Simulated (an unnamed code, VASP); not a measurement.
**Cross-check of SnO2 (Cassiterite) between VASP and the unnamed code**

Wanted: the spread between two codes on one cell, functional and k mesh. The cell is taken from a series of runs on this material, whose earlier steps may have relaxed, scaled, displaced or heated it; both programs get it as it stands.

Main program and level: unnamed code; plane waves, with VASP 6.6.1 beside it; HSE06.

### Step 1. The structure

It takes space group P4_2/mnm (No. 136, tetragonal). The conventional cell has a = 4.738 Å, b = 4.738 Å, c = 3.187 Å, α = 90.00°, β = 90.00°, γ = 90.00°. Nearest to Sn lie 6 O at 2.05 to 2.06 Å. Nearest to O lie 3 Sn at 2.05 to 2.06 Å. Farther neighbours and most contacts between anions are not listed.

### Step 2. The unnamed code: single point, HSE06

Unnamed-code runs on PAW files that the input asks for by source.

With cell and atoms fixed, the geometry can't cause a difference; cores, projectors, grids and the points listed under the comparison can.

Contents of input.yaml:

```yaml
crystal:
  lattice:
    - [4.738, 0.0, 0.0]
    - [0.0, 4.738, 0.0]
    - [0.0, 0.0, 3.1865]
  atoms:
    - { symbol: Sn, position: [0.5, 0.5, 0.5] }
    - { symbol: Sn, position: [0.0, 0.0, 0.0] }
    - { symbol: O, position: [0.8071, 0.1929, 0.5] }
    - { symbol: O, position: [0.6929, 0.6929, 0.0] }
    - { symbol: O, position: [0.1929, 0.8071, 0.5] }
    - { symbol: O, position: [0.3071, 0.3071, 0.0] }
kpoints:
  mp_grid: { grid: [4, 4, 6] }
scf:
  occupations: { method: fermi_dirac, width: 0.02 }
  n_extra_bands: 8
hamiltonian:
  xc: hse06
  pseudopotentials: { kind: paw, source: dft }
output:
  forces: true
  core_levels:
    shells: { O: ["1s"], Sn: ["3d"] }
    counted_from: conduction_bottom
    add_spin: false
```

Started as:

```sh
$ dft run input.yaml --threads 4 --pin off --max-ram 8192MiB --backend cpu --events-out ev --progress --plain --runs-dir out
```

Numbers of over 12 decimals in the logs are rounded to 6 here.

The program printed:

```text
scf.n_extra_bands = 8 over 34 filled bands (N_el = 68.0): the run solves 42 bands
Engine: dft, aarch64-unknown-linux-gnu
Pseudopotentials: kind: paw
Pseudopotential: Sn, paw, valence charge 22, recommended cutoff 640 eV (normal), Sn.paw
Pseudopotential: O, paw, valence charge 6, recommended cutoff 930 eV (normal), O.paw
Functional definition: HSE06
  parameter a = 0.25
  parameter omega = 0.11/bohr
  exchange = pbe_x - a*pbe_x_sr(omega) + a*exact_x_sr(omega)
  correlation = pbe_c
Crystal: 6 atoms, lattice volume = 71.533 Å³
Basis set: ecut = 930 eV, 4587 PW (Γ), exchange–correlation on 108×108×72 points (8 copies of the dense FFT grid, shifted against one another)
Bands: 42, of which v1, the nominal top of the filled ones, is band 34 counted from 1 (33 counted from 0)
Symmetry: 16 space group operations
Space group: P42/mnm (ITA 136), of the structure as read, at distance tolerance 4.2e-5 Å
k-points: 24 of 96
Non-local potential: Sn, projectors of the file, l = 0: 3, l = 1: 3, l = 2: 3, l = 3: 2
Non-local potential: O, projectors of the file, l = 0: 2, l = 1: 2, l = 2: 1
PAW form: soft (Blöchl's): semilocal exchange-correlation on the pseudo side does not see the compensation charge
PAW frozen core: Sn, regenerated for the run's functional, and the local potential with it (the file was generated under x = pbe(κ = 0.804, μ = 0.219515), c = pbe(β = 0.066725))
PAW frozen core: O, regenerated for the run's functional, and the local potential with it (the file was generated under x = pbe(κ = 0.804, μ = 0.219515), c = pbe(β = 0.066725))
PAW one-centre angular grid: Sn, 590 points (default); XC on 96 Gauss nodes
PAW one-centre angular grid: O, 110 points (default); XC on 64 Gauss nodes
Initial density: superposition of atomic densities (chi_scale 0.1, normalization cell, long waves kept (reshape's long-wave potential 0.00 eV rms))
Initial wavefunctions: pseudopotential atomic-orbital guess
Functional: x = pbe(κ = 0.804, μ = 0.219515), c = pbe(β = 0.066725), warm-up for x = pbe(κ = 0.804, μ = 0.219515) + 0.25 (exact − pbe) at short range (hse, ω = 0.207870 Å⁻¹), c = pbe(β = 0.066725); HSE06 as pw.x's `hse` composes it (authors' and Libxc's form: `xc: wpbeh`)
SCF iter   1: F=—  HF=-21720.795665 eV  |F-HF|=—  |Δ(HF+E_count)|=         —  Δρ=8.46e-2  dr2=3.38e0  ethr=1.00e-1  ⟨swp⟩=4.5  Hψ=2716  notcnv=0
preconditioner: auto → none  [insulator: Δε(μ)=1.376 eV  Ē_g=21.328 eV  σ=0.020 eV  W_gap=1.00  n_scr=22 (ndim 8)  ℏωp=31.7 eV  f_vac=0.009  D(μ)=0.00/eV (n_scr^D=0)]
iter 2 solved again at ethr=4.34e-4 eV; its pass at ethr=4.98e-3 eV (dr2=2.95e-1 eV) is discarded
SCF iter   2: F=—  HF=-21719.959651 eV  |F-HF|=—  |Δ(HF+E_count)|=   8.36e-1  Δρ=3.10e-2  dr2=2.98e-1  ethr=4.34e-4  ⟨swp⟩=3.1  Hψ=4727  notcnv=0  defer=4
SCF iter   3: F=—  HF=-21719.973964 eV  |F-HF|=—  |Δ(HF+E_count)|=   1.43e-2  Δρ=1.07e-2  dr2=2.55e-2  ethr=4.34e-4  ⟨swp⟩=3.5  Hψ=2239  notcnv=0  defer=7
SCF iter   4: F=—  HF=-21719.984320 eV  |F-HF|=—  |Δ(HF+E_count)|=   1.04e-2  Δρ=5.05e-3  dr2=1.52e-2  ethr=3.75e-5  ⟨swp⟩=4.7  Hψ=2591  notcnv=0  defer=14
SCF iter   5: F=-21719.980986 eV  HF=-21719.980946 eV  |F-HF|=4.01e-5  |Δ(HF+E_count)|=   3.37e-3  Δρ=4.63e-4  dr2=4.42e-5  ethr=2.23e-5  ⟨swp⟩=3.8  Hψ=2503  notcnv=1  defer=11
SCF 1 stopped early in 5 iterations: F = -21719.980986 eV  dr2 = 4.42e-5
  greatest PAW one-centre occupation: 0.999 electrons in one spin orbital (limit 2), on the Sn atom at site 1 (counted from 0), in its partial waves of l = 0
Initial density: handed on by an earlier stage of this run
Initial wavefunctions: those handed on with the density
Functional: x = pbe(κ = 0.804, μ = 0.219515) + 0.25 (exact − pbe) at short range (hse, ω = 0.207870 Å⁻¹), c = pbe(β = 0.066725); HSE06 as pw.x's `hse` composes it (authors' and Libxc's form: `xc: wpbeh`)
Exchange kernel: α = 0.2500, screened, ω = 0.2079 Å⁻¹, Wigner–Seitz truncation, v(0) = 1044.2150 eV·Å³, q-mesh 4×4×6, nearest image of the exchange supercell L = 18.95 Å, pair-density grid 36×36×24, without the augmentation charges, whose exchange is taken in its separable form by FFT convolution over the k-point mesh (sized by the pseudopotential files, 48×48×32 at the most), smooth part of the exact exchange by density-matrix convolution
Frozen-core exchange: fock
SCF iter   1: F=—  HF=-21727.599444 eV  |F-HF|=—  |Δ(HF+E_count)|=         —  Δρ=1.00e-2  dr2=4.52e-2  ethr=6.50e-7  ⟨swp⟩=11.8  Hψ=5507  notcnv=0
preconditioner: auto → none  [insulator: Δε(μ)=3.041 eV  Ē_g=23.487 eV  σ=0.020 eV  W_gap=1.00  n_scr=22 (ndim 8)  ℏωp=31.7 eV  f_vac=0.069  D(μ)=0.00/eV (n_scr^D=0)]
SCF iter   2: F=—  HF=-21727.586686 eV  |F-HF|=—  |Δ(HF+E_count)|=   1.28e-2  Δρ=3.68e-3  dr2=5.85e-3  ethr=6.50e-7  ⟨swp⟩=4.1  Hψ=3550  notcnv=0
SCF iter   3: F=—  HF=-21727.609163 eV  |F-HF|=—  |Δ(HF+E_count)|=   2.25e-2  Δρ=2.02e-3  dr2=2.76e-3  ethr=6.50e-7  ⟨swp⟩=4.6  Hψ=3268  notcnv=0  defer=11
SCF iter   4: F=—  HF=-21727.608284 eV  |F-HF|=—  |Δ(HF+E_count)|=   8.79e-4  Δρ=1.59e-4  dr2=4.56e-5  ethr=6.50e-7  ⟨swp⟩=3.0  Hψ=2304  notcnv=0
SCF iter   5: F=—  HF=-21727.608560 eV  |F-HF|=—  |Δ(HF+E_count)|=   2.76e-4  Δρ=2.59e-4  dr2=4.05e-5  ethr=7.16e-9  ⟨swp⟩=4.7  Hψ=3752  notcnv=0  defer=8
SCF iter   6: F=-21727.608549 eV  HF=-21727.608549 eV  |F-HF|=2.62e-7  |Δ(HF+E_count)|=   1.15e-5  Δρ=3.29e-5  dr2=1.74e-6  ethr=7.16e-9  ⟨swp⟩=3.5  Hψ=2267  notcnv=0
SCF 2 stopped early in 6 iterations: F = -21727.608549 eV  dr2 = 1.74e-6
  Residual-converged pass: ⟨swp⟩=4.0  Hψ=2937  notcnv=0  max |occ|·‖R‖ = 6.6e-6 eV (tolerance 6.7e-6 eV)  dr2=1.76e-6  dr2_onsite=6.10e-8  max |Δocc| = 0.0e0
  greatest PAW one-centre occupation: 1.000 electrons in one spin orbital (limit 2), on the Sn atom at site 1 (counted from 0), in its partial waves of l = 0
hybrid outer 1: dexx = +2.561e-2 eV, tail = 3.04e-5 eV
Exchange kernel: α = 0.2500, screened, ω = 0.2079 Å⁻¹, Wigner–Seitz truncation, v(0) = 1044.2150 eV·Å³, q-mesh 4×4×6, nearest image of the exchange supercell L = 18.95 Å, pair-density grid 36×36×24, without the augmentation charges, whose exchange is taken in its separable form by FFT convolution over the k-point mesh (sized by the pseudopotential files, 48×48×32 at the most), smooth part of the exact exchange by density-matrix convolution
Frozen-core exchange: fock
SCF iter   1: F=—  HF=-21727.608472 eV  |F-HF|=—  |Δ(HF+E_count)|=         —  Δρ=6.32e-5  dr2=1.62e-6  ethr=2.23e-7  ⟨swp⟩=6.2  Hψ=2349  notcnv=0
preconditioner: auto → none  [insulator: Δε(μ)=3.053 eV  Ē_g=23.521 eV  σ=0.020 eV  W_gap=1.00  n_scr=22 (ndim 8)  ℏωp=31.7 eV  f_vac=0.076  D(μ)=0.00/eV (n_scr^D=0)]
SCF iter   2: F=—  HF=-21727.608472 eV  |F-HF|=—  |Δ(HF+E_count)|=   1.68e-7  Δρ=1.47e-5  dr2=5.40e-8  ethr=1.81e-9  ⟨swp⟩=4.0  Hψ=2916  notcnv=0
SCF iter   3: F=—  HF=-21727.608472 eV  |F-HF|=—  |Δ(HF+E_count)|=   1.94e-7  Δρ=5.35e-6  dr2=7.43e-9  ethr=3.96e-11  ⟨swp⟩=5.0  Hψ=3034  notcnv=0  defer=21
SCF iter   4: F=-21727.608472 eV  HF=-21727.608472 eV  |F-HF|=2.11e-10  |Δ(HF+E_count)|=   1.04e-9  Δρ=1.52e-6  dr2=4.83e-10  ethr=8.41e-12  ⟨swp⟩=3.5  Hψ=2412  notcnv=0  defer=12
SCF 3 converged in 4 iterations: F = -21727.608472 eV  dr2 = 4.83e-10
  Residual-converged pass: ⟨swp⟩=3.0  Hψ=2328  notcnv=0  max |occ|·‖R‖ = 7.6e-7 eV (tolerance 7.7e-7 eV)  dr2=4.80e-10  dr2_onsite=1.01e-10  max |Δocc| = 0.0e0
hybrid outer 2: dexx = +2.383e-7 eV, tail = 4.17e-9 eV, Δε = 2.63e-3 eV (about 4.04e-5 eV left of the loop's levels), ΔF = 1.16e-4 eV/Å (tail 6.63e-5)
── core hole 1/2: 3d of Sn 0 ──
── 3d of Sn 0: 487.874 eV over the cell without the hole, in 20 iterations ──
── core hole 2/2: 1s of O 2 ──
── 1s of O 2: 531.038 eV over the cell without the hole, in 24 iterations ──
hybrid SCF converged: 2 outer / 10 inner (+5 warm-up), last move |dexx| = 2.38e-7 eV, tail = 4.17e-9 eV
Stability not checked: this state was not tested for a lower state beside it, because the functional holds exact exchange (a hybrid, or Hartree-Fock), whose exchange loop this test does not read (fock_operator; see scf.lower_state_search)
Free energy (F): -21727.608472 eV
Frozen-core exchange: fock
Harris-Foulkes:  -21727.608472 eV  (|F-HF|=2.11e-10)
Internal energy: -21727.608472 eV  (E = F + TS)
E sigma→0 (E₀):  -21727.608472 eV
Fermi energy:    11.319103 eV
--- Per-component energies (eV) ---
  E_band       = -1562.154398
  E_kinetic    = 2588.984932
  E_local      = -11477.227701  (includes V_loc(G=0)·N_el)
  E_nonlocal   = 848.233237
  E_hartree    = 4520.278037
  E_xc         = -636.037009
  E_vxc        = -817.460268  (∫ρ·V_xc dr)
  E_exx        = -287.670675  (= α·E_x^exact, valence–valence)
  E_paw        = -9164.533230  (= ΣΔE_a)
  E_vpaw       = -1169.898635  (= ΣTr[D̂ρ^β])
  E_aug_tail   = -0.000008  (compensation charges beyond the density's cutoff)
  E_ewald      = -8118.238107
  E_core_change = -1.397947  (= ΣΔE_core)
  E_smearing   = -0.000000  (= −TS)
  E_closure    = 0.000000  (closes the sum)
  Σ components = -21727.608472   (vs F -21727.608472, Δ=0.00e0)
--- Forces (eV/Å), atoms counted from 1 ---
  atom   1  Sn     0.00000000    -0.00000000    -0.00000000
  atom   2  Sn     0.00000000    -0.00000000     0.00000000
  atom   3  O     -0.12365936     0.12365936     0.00000000
  atom   4  O      0.12365936     0.12365936    -0.00000000
  atom   5  O      0.12365936    -0.12365936    -0.00000000
  atom   6  O     -0.12365936    -0.12365936     0.00000000
  max |Σ_I F_I| component: 1.39e-17 eV/Å
--- Band table (eV; the first three rows and the last of 24) ---
  k-point 0: bands = [... 30 lower, 8.7709, 9.0776, 9.0776, 9.7928, 12.8454, 17.9924, 18.0367, 18.0367]
  k-point 1: bands = [... 30 lower, 7.8076, 9.1038, 9.1038, 9.5467, 14.3434, 18.5945, 19.1980, 19.1980]
  k-point 2: bands = [... 30 lower, 7.2265, 8.8040, 8.8040, 8.8873, 16.6191, 19.0039, 20.6262, 21.3574]
  k-point 23: bands = [... 30 lower, 8.8256, 8.8256, 8.8858, 8.8858, 16.7120, 16.7120, 20.6351, 20.6351]
  guard bands above this table: 4 of the run's 42 bands. The solve was not asked for them (output.publish_guard_bands: true or output.eigenvalues: true publishes all)
--- Core levels from the conduction bottom, as differences alone (as output.core_levels.counted_from types it; a hole's nearest image at 3.2 Å) ---
  the holes have no spin, as output.core_levels.add_spin types it
  atom         alike  shell      binding/eV   shift/eV difference/eV images/eV   SCF
  Sn 0             2     3d               –     +0.000       487.874         –    20
  O 2              4     1s               –     +0.000       531.038         –    24
  the dataset of Sn with a 3d hole: scattering error 0.003 eV; free atom: Dirac core, large and small components
  the two lines of Sn's 3d: 3d3/2 +5.041 eV and 3d5/2 -3.361 eV off its levels, 2 : 3 in strength
  the dataset of O with a 1s hole: scattering error 0.000 eV (0.000 eV in the local channel); free atom: scalar-relativistic, large components
  Sn 0 3d: filled_band_counts_differ_across_k_points
  O 2 1s: filled_band_counts_differ_across_k_points
```

Wall time 5.5 min (4 threads of Arm Neoverse V1, shared host); peak memory 7.3 GiB.

In the SCF lines HF is the Harris–Foulkes energy and dr2 the Hartree energy of the density residual, in eV; the loop may stop once dr2 is under the threshold and the program's other checks hold. Hψ counts applications of the Hamiltonian.

### Step 3. VASP: single point, HSE06

The same cell, functional, mesh and smearing now go to VASP, with its own data sets.

Lines of VASP's logs that name or quote its potential files are left out.

The run reads the wave functions of an earlier VASP run, which isn't shown here.

Contents of INCAR:

```
SYSTEM = SnO2
PREC = Accurate
ENCUT = 520
EDIFF = 1E-06
NELM = 100
ISMEAR = -1
SIGMA = 0.02
LREAL = .FALSE.
ALGO = Normal
LHFCALC = .TRUE.
AEXX = 0.25
GGA = PE
HFSCREEN = 0.208
LASPH = .TRUE.
NBANDS = 32
PRECFOCK = Fast
LORBIT = 11
LWAVE = .FALSE.
LCHARG = .FALSE.
KPAR = 8
NCORE = 2
ISIF = 2
```

Contents of POSCAR:

```
SnO2
1.0
    4.7380000000      0.0000000000      0.0000000000
    0.0000000000      4.7380000000      0.0000000000
    0.0000000000      0.0000000000      3.1865000000
Sn O
2 4
Direct
    0.5000000000      0.5000000000      0.5000000000
    0.0000000000      0.0000000000      0.0000000000
    0.8071000000      0.1929000000      0.5000000000
    0.6929000000      0.6929000000      0.0000000000
    0.1929000000      0.8071000000      0.5000000000
    0.3071000000      0.3071000000      0.0000000000
```

Contents of KPOINTS:

```
Automatic mesh
0
Gamma
4 4 6
0 0 0
```

The projector-augmented-wave data sets are Sn_d and O (PBE family, release 64).

Started as:

```sh
$ mpirun -np 16 vasp_std
```

The program printed:

```text
[banner, memory and clock lines left out]
running   16 mpi-ranks, on    1 nodes
 distrk:  each k-point on    2 cores,    8 groups
 distr:  one band on    2 cores,    1 groups

 POSCAR found type information on POSCAR SnO
 POSCAR found :  2 types and       6 ions
 LDA part: xc-table for (Slater+PW92), standard interpolation
 found WAVECAR, reading the header
 POSCAR, INCAR and KPOINTS ok, starting setup
 FFT: planning ... GRIDC
 FFT: planning ... GRID_SOFT
 FFT: planning ... GRID
 reading WAVECAR
 the WAVECAR file was read successfully
 initial charge from wavefunction
 entering main loop
       N       E                     dE             d eps       ncg     rms          rms(c)
DAV:   1    -0.473448732676E+02   -0.47345E+02   -0.11299E+00  1840   0.964E+00    0.139E+00
DAV:   2    -0.473676369071E+02   -0.22764E-01   -0.10110E-01  1888   0.244E+00    0.120E+00
DAV:   3    -0.473639301203E+02    0.37068E-02   -0.78065E-03  2536   0.103E+00    0.810E-01
DAV:   4    -0.473632615280E+02    0.66859E-03   -0.19027E-03  2328   0.350E-01    0.491E-01
DAV:   5    -0.473629682915E+02    0.29324E-03   -0.19635E-04  1912   0.142E-01    0.288E-01
DAV:   6    -0.473628721602E+02    0.96131E-04   -0.75544E-05  1888   0.790E-02    0.170E-01
DAV:   7    -0.473628440836E+02    0.28077E-04   -0.17079E-05  2384   0.443E-02    0.102E-01
DAV:   8    -0.473628358456E+02    0.82380E-05   -0.56334E-06  1976   0.287E-02    0.617E-02
DAV:   9    -0.473628339843E+02    0.18612E-05   -0.20064E-06  1416   0.171E-02    0.372E-02
DAV:  10    -0.473628338014E+02    0.18293E-06   -0.17680E-06  1224   0.123E-02
   1 F= -.47362834E+02 E0= -.47362834E+02  d E =-.104694E-10
```

(Continued in part 2 of 2.)

[Lines on the potential files, build, host, timing and source positions are cut from VASP's logs without a mark.]

[Logs are printed without paths, hosts, clocks, repeated set-up lines and the standing remarks that a program may print on its own settings, such as how far it seeks lower states.]

[Hosts, paths, dates, database ids (printed as entryN), source tags and the programs' standing remarks are cut or masked in the printed files.]

[VASP runs that did not converge can be left out without a line of their own.]
